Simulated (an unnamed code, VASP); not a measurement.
# Cross-check of Co2CuS4 (Carrollite) between VASP and the unnamed code, part 2 of 2

Wanted: the spread between two codes on one cell, functional and k mesh. The cell is taken from a series of runs on this material, whose earlier steps may have relaxed, scaled, displaced or heated it; both programs get it as it stands.

VASP 6.6.1 and the unnamed code.

So far: Starting point; VASP: relaxation of cell and atoms, PBE.

## Step 3: unnamed code: relaxation of cell and atoms, PBE

Level of this step: the unnamed code beside VASP: Kohn-Sham DFT, plane waves, PBE (unnamed code).

The unnamed code runs on its default PAW (the set named soft_2) files.

The same cell, functional, mesh and smearing now go to the unnamed code, which takes its cutoff from its data sets.

Input file input.yaml:

```yaml
crystal:
  lattice:
    - [0.0, 4.732, 4.732]
    - [4.732, 0.0, 4.732]
    - [4.732, 4.732, 0.0]
  atoms:
    - { symbol: Co, position: [0.125, 0.125, 0.125] }
    - { symbol: Co, position: [0.625, 0.125, 0.125] }
    - { symbol: Co, position: [0.125, 0.125, 0.625] }
    - { symbol: Co, position: [0.125, 0.625, 0.125] }
    - { symbol: Cu, position: [0.75, 0.75, 0.75] }
    - { symbol: Cu, position: [0.5, 0.5, 0.5] }
    - { symbol: S, position: [0.882, 0.882, 0.882] }
    - { symbol: S, position: [0.896, 0.368, 0.368] }
    - { symbol: S, position: [0.882, 0.882, 0.354] }
    - { symbol: S, position: [0.368, 0.896, 0.368] }
    - { symbol: S, position: [0.354, 0.882, 0.882] }
    - { symbol: S, position: [0.368, 0.368, 0.368] }
    - { symbol: S, position: [0.882, 0.354, 0.882] }
    - { symbol: S, position: [0.368, 0.368, 0.896] }
kpoints:
  mp_grid: { grid: [6, 6, 6] }
scf:
  occupations: { method: fermi_dirac, width: 0.1 }
hamiltonian:
  xc: pbe
  pseudopotentials: { kind: paw }
output:
  forces: true
  stress: true
relax:
  f_tol: 0.01
  max_steps: 60
  cell: {}
```

Launch:

```console
> dft run input.yaml --threads 4 --pin off --max-ram 8192MiB --backend cpu --events-out ev --progress --plain --runs-dir out
```

Numbers of over 12 decimals in the logs are rounded to 6 here.

What it wrote:

```text
Engine: dft, aarch64-unknown-linux-gnu
Pseudopotentials: kind: paw
Pseudopotential: Co, paw, valence charge 17, recommended cutoff 420 eV (normal), Co.paw
Pseudopotential: Cu, paw, valence charge 19, recommended cutoff 420 eV (normal), Cu.paw
Pseudopotential: S, paw, valence charge 6, recommended cutoff 420 eV (normal), S.paw
Functional definition: PBE
  parameter kappa = 0.804
  parameter beta = 0.066725
  exchange = pbe_x(kappa = kappa, mu = beta*pi^2/3)
  correlation = pbe_c(beta = beta)
Crystal: 14 atoms, lattice volume = 211.916 Å³
Basis set: ecut = 420 eV, 4111 PW (Γ), exchange–correlation on 90×90×90 points (8 copies of the dense FFT grid, shifted against one another)
Bands: 93, of which v1, the nominal top of the filled ones, is band 77 counted from 1 (76 counted from 0)
Symmetry: 48 space group operations
Space group: Fd-3m (ITA 227), of the structure as read, at distance tolerance 6.0e-5 Å
k-points: 16 of 216
Non-local potential: Co, projectors of the file, l = 0: 3, l = 1: 2, l = 2: 3, l = 3: 1
Non-local potential: Cu, projectors of the file, l = 0: 3, l = 1: 2, l = 2: 3, l = 3: 1
Non-local potential: S, projectors of the file, l = 0: 2, l = 1: 2, l = 2: 2
PAW form: soft (Blöchl's): semilocal exchange-correlation on the pseudo side does not see the compensation charge
PAW one-centre angular grid: Co, 590 points (default); XC on 64 Gauss nodes
PAW one-centre angular grid: Cu, 590 points (default); XC on 64 Gauss nodes
PAW one-centre angular grid: S, 110 points (default); XC on 64 Gauss nodes
Initial density: superposition of atomic densities (neutral atoms: chi_scale 0, normalization atom), corrected by the library's trained network
Initial wavefunctions: pseudopotential atomic-orbital guess
Functional: x = pbe(κ = 0.804, μ = 0.219515), c = pbe(β = 0.066725)
SCF iter   1: F=—  HF=-40976.979687 eV  |F-HF|=—  |Δ(HF+E_count)|=         —  Δρ=3.18e-3  dr2=6.66e-3  ethr=1.77e-3  ⟨swp⟩=5.8  Hψ=5628  notcnv=0  defer=29
preconditioner: auto → LDOS  [metal: Δε(μ)=0.027 eV  Ē_g=7.948 eV  σ=0.100 eV  W_gap=0.07  n_scr=58 (ndim 8)  ℏωp=26.3 eV  f_vac=0.011  D(μ)=8.12/eV (n_scr^D=58)  β→1.0]
SCF iter   2: F=—  HF=-40976.981636 eV  |F-HF|=—  |Δ(HF+E_count)|=   1.95e-3  Δρ=2.24e-3  dr2=3.50e-3  ethr=4.32e-6  ⟨swp⟩=2.0  Hψ=2922  notcnv=0  defer=34
SCF iter   3: F=—  HF=-40976.980231 eV  |F-HF|=—  |Δ(HF+E_count)|=   1.40e-3  Δρ=9.00e-4  dr2=1.11e-3  ethr=2.27e-6  ⟨swp⟩=2.0  Hψ=2654  notcnv=0  defer=34
SCF iter   4: F=—  HF=-40976.980166 eV  |F-HF|=—  |Δ(HF+E_count)|=   6.50e-5  Δρ=2.80e-4  dr2=1.08e-4  ethr=7.18e-7  ⟨swp⟩=1.1  Hψ=1448  notcnv=0  defer=34
SCF iter   5: F=—  HF=-40976.980181 eV  |F-HF|=—  |Δ(HF+E_count)|=   1.50e-5  Δρ=1.96e-4  dr2=5.73e-5  ethr=7.03e-8  ⟨swp⟩=2.2  Hψ=1778  notcnv=0  defer=34
SCF iter   6: F=—  HF=-40976.980088 eV  |F-HF|=—  |Δ(HF+E_count)|=   9.38e-5  Δρ=5.82e-5  dr2=6.09e-6  ethr=3.72e-8  ⟨swp⟩=2.7  Hψ=2043  notcnv=0  defer=34
SCF iter   7: F=—  HF=-40976.980088 eV  |F-HF|=—  |Δ(HF+E_count)|=   3.79e-7  Δρ=2.79e-5  dr2=1.02e-6  ethr=3.95e-9  ⟨swp⟩=1.4  Hψ=1463  notcnv=0  defer=34
SCF iter   8: F=-40976.980088 eV  HF=-40976.980088 eV  |F-HF|=7.87e-8  |Δ(HF+E_count)|=   1.51e-7  Δρ=7.51e-6  dr2=9.63e-8  ethr=6.49e-11  ⟨swp⟩=3.0  Hψ=5630  notcnv=0
SCF 1 converged in 8 iterations: F = -40976.980088 eV  dr2 = 9.63e-8
  greatest PAW one-centre occupation: 1.000 electrons in one spin orbital (limit 2), on the Co atom at site 1 (counted from 0), in its partial waves of l = 1
relax step   1: F+E_penalty+E_count = -40976.98008768 eV  Δ(F+E_penalty+E_count) = +0.000e0 eV  max|allowed force component| = 1.044e0 eV/Å  Δτ_max = 0.0000 Å  P = -0.955 GPa  Ω = 211.916 Å³  (8 SCF iters, dr2 threshold 1.00e-7 eV, accepted)
[...]
relax step   3: F+E_penalty+E_count = -40977.65561120 eV  Δ(F+E_penalty+E_count) = -1.256e-1 eV  max|allowed force component| = 1.976e-2 eV/Å  Δτ_max = 0.0394 Å  P = +0.520 GPa  Ω = 212.085 Å³  energy of the carried Pulay correction = -5.680e-5 eV  (7 SCF iters, dr2 threshold 1.40e-6 eV, accepted)
[...]
relax step   4: F+E_penalty+E_count = -40977.65741662 eV  Δ(F+E_penalty+E_count) = -1.805e-3 eV  max|allowed force component| = 3.089e-3 eV/Å  Δτ_max = 0.0029 Å  P = +0.016 GPa  Ω = 213.106 Å³  energy of the carried Pulay correction = -3.997e-4 eV  (6 SCF iters, dr2 threshold 6.75e-7 eV, accepted)
[...]
relax step   5: F+E_penalty+E_count = -40977.65784898 eV  Δ(F+E_penalty+E_count) = -4.324e-4 eV  max|allowed force component| = 3.035e-3 eV/Å  Δτ_max = 0.0000 Å  P = +0.018 GPa  Ω = 213.106 Å³  stress off target by 1.77e-2 GPa  SCF on the basis re-selected at this cell (its energy is not comparable with the rows above)  (9 SCF iters)
basis re-selected at this cell: Δ(F+E_penalty+E_count) = -4.324e-4 eV, ΔP = +0.002 GPa vs the last step (what re-selecting the basis moved, of the pressure what is left beyond the Pulay correction that the steps carried, after the strain that the cell walked since its last selection, with what the two solves' SCF thresholds leave and, on support functions, any second-order correction that the steps lacked; it is no m [...]
SCF converged after 9 iterations
Free energy (F): -40977.657849 eV
Harris-Foulkes:  -40977.657849 eV  (|F-HF|=1.46e-11)
Internal energy: -40977.406384 eV  (E = F + TS)
E sigma→0 (E₀):  -40977.532117 eV
Entropy (-TS):   -0.251464 eV (-17.962 meV/atom)
Fermi energy:    10.428112 eV
--- Per-component energies (eV) ---
  E_band       = -2319.037652
  E_kinetic    = 3277.044746
  E_local      = -27690.424675  (includes V_loc(G=0)·N_el)
  E_nonlocal   = 2821.940921
  E_hartree    = 11959.009498
  E_xc         = -1594.155843
  E_vxc        = -1755.054624  (∫ρ·V_xc dr)
  E_paw        = -14185.134618  (= ΣΔE_a)
  E_vpaw       = -2890.563750  (= ΣTr[D̂ρ^β])
  E_aug_tail   = 0.000842  (compensation charges beyond the density's cutoff)
  E_ewald      = -15565.687256
  E_smearing   = -0.251464  (= −TS)
  E_closure    = -0.000000  (closes the sum)
  Σ components = -40977.657849   (vs F -40977.657849, Δ=0.00e0)
--- Forces (eV/Å), atoms counted from 1 ---
  atom   1  Co    -0.00000000     0.00000000    -0.00000000
  atom   2  Co     0.00000000     0.00000000     0.00000000
  atom   3  Co    -0.00000000    -0.00000000     0.00000000
  atom   4  Co     0.00000000    -0.00000000    -0.00000000
  atom   5  Cu    -0.00000000    -0.00000000    -0.00000000
  atom   6  Cu     0.00000000     0.00000000     0.00000000
  atom   7  S      0.00303492     0.00303492     0.00303492
  atom   8  S     -0.00303492     0.00303492     0.00303492
  atom   9  S     -0.00303492    -0.00303492     0.00303492
  atom  10  S      0.00303492    -0.00303492     0.00303492
  atom  11  S      0.00303492    -0.00303492    -0.00303492
  atom  12  S     -0.00303492    -0.00303492    -0.00303492
  atom  13  S     -0.00303492     0.00303492    -0.00303492
  atom  14  S      0.00303492     0.00303492    -0.00303492
  max |Σ_I F_I| component: 9.54e-18 eV/Å
--- Stress (GPa, compression-positive) ---
        0.017743       0.000000      -0.000000
       -0.000000       0.017743      -0.000000
       -0.000000      -0.000000       0.017743
  P = ⅓ Tr σ = 0.0177 GPa (0.177 kbar)
--- Relaxed structure (4 steps of the walk, 4 accepted, 1 SCFs on fresh bases) ---
  F+E_penalty+E_count = -40977.65784898 eV   max|allowed force component| = 3.035e-3 eV/Å   (the final SCF, on the basis selected at the relaxed cell)
  cell:  # Å, volume = 213.1057 Å³
    - [0, 4.740837, 4.740837]
    - [4.740837, 0, 4.740837]
    - [4.740837, 4.740837, 0]
  atoms:
    - { symbol: Co, position: [0.125, 0.125, 0.125] }
    - { symbol: Co, position: [0.625, 0.125, 0.125] }
    - { symbol: Co, position: [0.125, 0.125, 0.625] }
    - { symbol: Co, position: [0.125, 0.625, 0.125] }
    - { symbol: Cu, position: [0.750000, 0.750000, 0.750000] }
    - { symbol: Cu, position: [0.5, 0.5, 0.5] }
    - { symbol: S, position: [0.887859, 0.887859, 0.887859] }
    - { symbol: S, position: [0.913578, 0.362141, 0.362141] }
    - { symbol: S, position: [0.887859, 0.887859, 0.336422] }
    - { symbol: S, position: [0.362141, 0.913578, 0.362141] }
    - { symbol: S, position: [0.336422, 0.887859, 0.887859] }
    - { symbol: S, position: [0.362141, 0.362141, 0.362141] }
    - { symbol: S, position: [0.887859, 0.336422, 0.887859] }
    - { symbol: S, position: [0.362141, 0.362141, 0.913578] }
```

Elapsed: 31 s, on 4 threads of Arm Neoverse V2, shared host; peak memory 0.93 GiB.

In the SCF lines HF is the Harris–Foulkes energy and dr2 the Hartree energy of the density residual, in eV; the loop may stop once dr2 is under the threshold and the program's other checks hold. Hψ counts applications of the Hamiltonian.

## Step 4: Comparison

Known differences besides the potentials themselves: the data sets hold 154 valence electrons in the unnamed code (on its default PAW (the set named soft_2) files) and 106 in VASP; the cutoff is 420 eV in the unnamed code and 600 eV in VASP; the unnamed code adds a Pulay correction to the stress that steers its cell, VASP none. Total energies have different zeros and are not compared.

The two programs side by side:

| quantity | unnamed code | VASP | difference |
| --- | --- | --- | --- |
| volume (Å³) | 213.11 | 213.26 | -0.07 % |
| edge a after relaxation, in the typed setting (Å) | 6.705 | 6.706 | -0.02 % |

## Step 5: Summary of results

```json
{
  "difference in volume (relaxation of cell and atoms, PBE)": "-0.071 %"
}
```

**Reading.** The difference in volume is -0.071 % (relaxation of cell and atoms, PBE), within the 1.2 % picked in this series as the mark of a large difference, as far as the stopping tolerances let one tell. The data sets hold unlike numbers of valence electrons (154 in the unnamed code and 106 in VASP), so part of the differences may come from the potentials. How closely two codes agree says nothing of how well the functional describes the real material.

[Lines on the potential files, build, host, timing and source positions are cut from VASP's logs without a mark.]

[Logs are printed without paths, hosts, clocks, repeated set-up lines and the standing remarks that a program may print on its own settings, such as how far it seeks lower states.]

[Hosts, paths, dates, database ids (printed as entryN), source tags and the programs' standing remarks are cut or masked in the printed files.]

[VASP runs that did not converge can be left out without a line of their own.]
